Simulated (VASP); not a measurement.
# NaHg3 (Fm-3m) in VASP: single point with r2SCAN

Aim: the single point of NaHg3 with r2SCAN.

All numbers are computed with VASP 6.6.1; they aren't measurements. Logs are shortened: lines on timing, memory, paths and dates and some standing lists are left out, and cuts for length are marked.

## Step 1: The cell of the first run

It takes space group Fm-3m (No. 225, cubic). Conventional cell: a = 7.322 Å, b = 7.322 Å, c = 7.322 Å, α = 90.00°, β = 90.00°, γ = 90.00°. Within 4.2 Å of Na (site symmetry m-3m) lie 14 Hg at 3.17 to 3.66 Å. Within 4.2 Å of Hg (site symmetry -43m) lie 4 Na at 3.17 Å and 10 Hg at 3.17 to 3.66 Å. Within 4.2 Å of Hg (site symmetry m-3m) lie 8 Hg at 3.17 Å and 6 Na at 3.66 Å.

## Step 2: Single point, r2SCAN, collinear spin, zero start

Input file POSCAR:

```
NaHg3
1.0
    0.0000000000      3.6610784400      3.6610784400
    3.6610784400      0.0000000000      3.6610784400
    3.6610784400      3.6610784400      0.0000000000
Na Hg
1 3
Direct
    0.0000000000      0.0000000000      0.0000000000
    0.2500000000      0.2500000000      0.2500000000
    0.7500000000      0.7500000000      0.7500000000
    0.5000000000      0.5000000000      0.5000000000
```

Input file INCAR.step1:

```
SYSTEM = NaHg3
PREC = Accurate
ENCUT = 550
ISMEAR = -1
SIGMA = 0.1
LREAL = .FALSE.
LASPH = .TRUE.
NELM = 200
ISPIN = 2
MAGMOM = 0 0 0 0
NBANDS = 34
GGA = PE
ALGO = Normal
EDIFF = 1E-5
LWAVE = .TRUE.
LCHARG = .FALSE.
GGA_COMPAT = .FALSE.
```

Input file INCAR.step2:

```
SYSTEM = NaHg3
PREC = Accurate
ENCUT = 550
EDIFF = 1E-6
ISMEAR = -1
SIGMA = 0.1
LREAL = .FALSE.
LASPH = .TRUE.
NELM = 200
ALGO = Normal
ISIF = 2
LWAVE = .FALSE.
LCHARG = .FALSE.
ISPIN = 2
MAGMOM = 0 0 0 0
LORBIT = 11
METAGGA = R2SCAN
LMIXTAU = .TRUE.
NBANDS = 34
ISTART = 1
GGA_COMPAT = .FALSE.
```

Input file KPOINTS:

```
Automatic mesh
0
G
  5 5 5
  0 0 0
```

Potentials or basis: VASP PAW PBE potentials, release 64 (Na_pv, Hg).

Started as:

```console
$ cat potpaw_PBE.64/Na_pv/POTCAR potpaw_PBE.64/Hg/POTCAR > POTCAR
$ cp INCAR.step1 INCAR
$ mpirun -np 1 vasp_std > vasp.out
$ cp INCAR.step2 INCAR
$ mpirun -np 1 vasp_std > vasp.out
```

OUTCAR:

```text
SYSTEM = NaHg3
   PREC = Accurate
   ENCUT = 550
   EDIFF = 1E-6
   ISMEAR = -1
   LREAL = .FALSE.
   LASPH = .TRUE.
   NELM = 200
   ISIF = 2
   ISPIN = 2
   LORBIT = 11
   METAGGA = R2SCAN
   ISTART = 1

 ion  position               nearest neighbor table
   1  0.000  0.000  0.000-   3 3.17   3 3.17   3 3.17   2 3.17   2 3.17   2 3.17   3 3.17   2 3.17

   2  0.250  0.250  0.250-   1 3.17   1 3.17   1 3.17   4 3.17   4 3.17   4 3.17   4 3.17   1 3.17
                             3 3.66   3 3.66   3 3.66   3 3.66   3 3.66   3 3.66
   3  0.750  0.750  0.750-   4 3.17   4 3.17   4 3.17   1 3.17   1 3.17   1 3.17   4 3.17   1 3.17
                             2 3.66   2 3.66   2 3.66   2 3.66   2 3.66   2 3.66
   4  0.500  0.500  0.500-   2 3.17   2 3.17   2 3.17   3 3.17   3 3.17   3 3.17   3 3.17   2 3.17

  LATTYP: Found a face centered cubic cell.
 ALAT       =     7.3221568800

  Lattice vectors:

 A1 = (   0.0000000000,   3.6610784400,   3.6610784400)
 A2 = (   3.6610784400,   0.0000000000,   3.6610784400)
 A3 = (   3.6610784400,   3.6610784400,   0.0000000000)

Analysis of symmetry for initial positions (statically):
=====================================================================
 Subroutine PRICEL returns:
 Original cell was already a primitive cell.

 Routine SETGRP: Setting up the symmetry group for a
 face centered cubic supercell.

 Subroutine GETGRP returns: Found 48 space group operations
 (whereof 48 operations were pure point group operations)
 out of a pool of 48 trial point group operations.

The static configuration has the point symmetry O_h .

Analysis of symmetry for dynamics (positions and initial velocities):
=====================================================================
 Subroutine PRICEL returns:
 Original cell was already a primitive cell.

 Routine SETGRP: Setting up the symmetry group for a
 face centered cubic supercell.

 Subroutine GETGRP returns: Found 48 space group operations
 (whereof 48 operations were pure point group operations)
 out of a pool of 48 trial point group operations.

The dynamic configuration has the point symmetry O_h .

Analysis of structural, dynamic, and magnetic symmetry:
=====================================================================
 Subroutine PRICEL returns:
 Original cell was already a primitive cell.

 Routine SETGRP: Setting up the symmetry group for a
 face centered cubic supercell.

 Subroutine GETGRP returns: Found 48 space group operations
 (whereof 48 operations were pure point group operations)
 out of a pool of 48 trial point group operations.

The overall configuration has the point symmetry O_h .

 Subroutine INISYM returns: Found 48 space group operations
 (whereof 48 operations are pure point group operations),
 and found     1 'primitive' translations

[... 116 lines left out ...]
  volume of cell :       98.14
 maximum number of plane-waves:      2891
   NGX = 19   NGY = 19   NGZ = 19

 number of electron      43.0000003 magnetization      -0.0000000

 number of electron      43.0000003 magnetization       0.0000000

 Free energy of the ion-electron system (eV)
  ---------------------------------------------------
  ext. energy  EPLUGINS =         0.00000000
  ---------------------------------------------------
  free energy    TOTEN  =      -152.48433399 eV

  energy without entropy =     -152.45175032  energy(sigma->0) =     -152.46804215

 E-fermi :   2.4479     XC(G=0): -10.4541

 val. band max:        2.2588535983   @ k =  -0.4000   0.4000   0.0000
 cond. band min:       2.5753060736   @ k =   0.4000   0.2000   0.0000
 fundamental gap:      0.3164524753
 Fermi energy:         2.4479113146

 spin component 1

 k-point     1 :       0.0000    0.0000    0.0000
  band No.  band energies     occupation
      1     -23.5063      1.00000
      2     -23.5063      1.00000
      3     -23.5063      1.00000
      4      -6.1427      1.00000
      5      -5.6965      1.00000
      6      -5.6965      1.00000
[... 349 lines left out ...]
     32      13.4207      0.00000
     33      14.3146      0.00000
 Fermi energy:         2.4479113146

 spin component 2

 k-point     1 :       0.0000    0.0000    0.0000
  band No.  band energies     occupation
      1     -23.5063      1.00000
      2     -23.5063      1.00000
      3     -23.5063      1.00000
      4      -6.1427      1.00000
      5      -5.6965      1.00000
      6      -5.6965      1.00000
[... 349 lines left out ...]
     32      13.4207      0.00000
     33      14.3146      0.00000
 [bands above 33 left out]

------------------------ aborting loop because EDIFF is reached ----------------------------------------

  FORCE on cell =-STRESS in cart. coord.  units (eV):
  Direction    XX          YY          ZZ          XY          YZ          ZX
  --------------------------------------------------------------------------------------
  -------------------------------------------------------------------------------------
  Total        0.3245042      0.3245042      0.3245042     -0.0000000     -0.0000000     -0.0000000
  in kB        5.2975346      5.2975346      5.2975346     -0.0000000     -0.0000000     -0.0000000
  external PRESSURE =       5.2975346 kB  Pullay stress =       0.0000000 kB

 VOLUME and BASIS-vectors are now :
 -----------------------------------------------------------------------------
  energy-cutoff  :      550.00
  volume of cell :       98.14
      direct lattice vectors                 reciprocal lattice vectors
     0.000000000  3.661078440  3.661078440    -0.136571780  0.136571780  0.136571780
     3.661078440  0.000000000  3.661078440     0.136571780 -0.136571780  0.136571780
     3.661078440  3.661078440  0.000000000     0.136571780  0.136571780 -0.136571780

 POSITION                                       TOTAL-FORCE (eV/Angst)
 -----------------------------------------------------------------------------------
      0.00000      0.00000      0.00000         0.000000     -0.000000      0.000000
      1.83054      1.83054      1.83054         0.000000      0.000000      0.000000
      5.49162      5.49162      5.49162        -0.000000     -0.000000     -0.000000
      3.66108      3.66108      3.66108         0.000000     -0.000000     -0.000000
 -----------------------------------------------------------------------------------
    total drift:                               -0.000000      0.000000      0.000000

  FREE ENERGIE OF THE ION-ELECTRON SYSTEM (eV)
  ---------------------------------------------------
  free  energy   TOTEN  =      -152.4843339866 eV

  energy  without entropy=     -152.4517503205  energy(sigma->0) =     -152.46804215

 total charge

# of ion       s       p       d       tot
------------------------------------------
    1        0.055   5.979   0.000   6.035
    2        0.965   0.215   9.308  10.489
    3        0.965   0.215   9.308  10.489
    4        0.930   0.253   9.301  10.483
--------------------------------------------------
tot          2.916   6.663  27.916  37.495

 magnetization (x)

# of ion       s       p       d       tot
------------------------------------------
    1       -0.000  -0.000   0.000  -0.000
    2       -0.000   0.000  -0.000  -0.000
    3       -0.000   0.000  -0.000  -0.000
    4       -0.000  -0.000  -0.000  -0.000
--------------------------------------------------
tot         -0.000   0.000  -0.000  -0.000
```

OUTCAR.step1:

```text
SYSTEM = NaHg3
   PREC = Accurate
   ENCUT = 550
   ISMEAR = -1
   LREAL = .FALSE.
   LASPH = .TRUE.
[... 956 lines left out ...]
      1.83054      1.83054      1.83054        -0.000000      0.000000      0.000000
      5.49162      5.49162      5.49162         0.000000     -0.000000     -0.000000
      3.66108      3.66108      3.66108         0.000000     -0.000000     -0.000000
 -----------------------------------------------------------------------------------
    total drift:                               -0.000000      0.000000      0.000000

  FREE ENERGIE OF THE ION-ELECTRON SYSTEM (eV)
  ---------------------------------------------------
  free  energy   TOTEN  =        -2.5958722688 eV

  energy  without entropy=       -2.5590018558  energy(sigma->0) =       -2.57743706
```

Run time: 7.5 min. Hardware: 1 thread of Intel Xeon 8481C, shared host; peak memory 0.34 GiB.

What came out:

| Quantity | Value |
| --- | --- |
| Free energy | -152.4843 eV |
| Pressure | 0.5 GPa |
| Net moment | 0.00 μB per cell |
| Valence electrons inside the program's atomic spheres | Na 6.04; Hg 10.49, 10.48 (each value once) |

Caveat: no moment was typed at the start, so none could form; the PAW data sets were made with another functional, which shifts forces and pressure a little; spin-orbit coupling is left out, which moves the levels of the heavy elements.
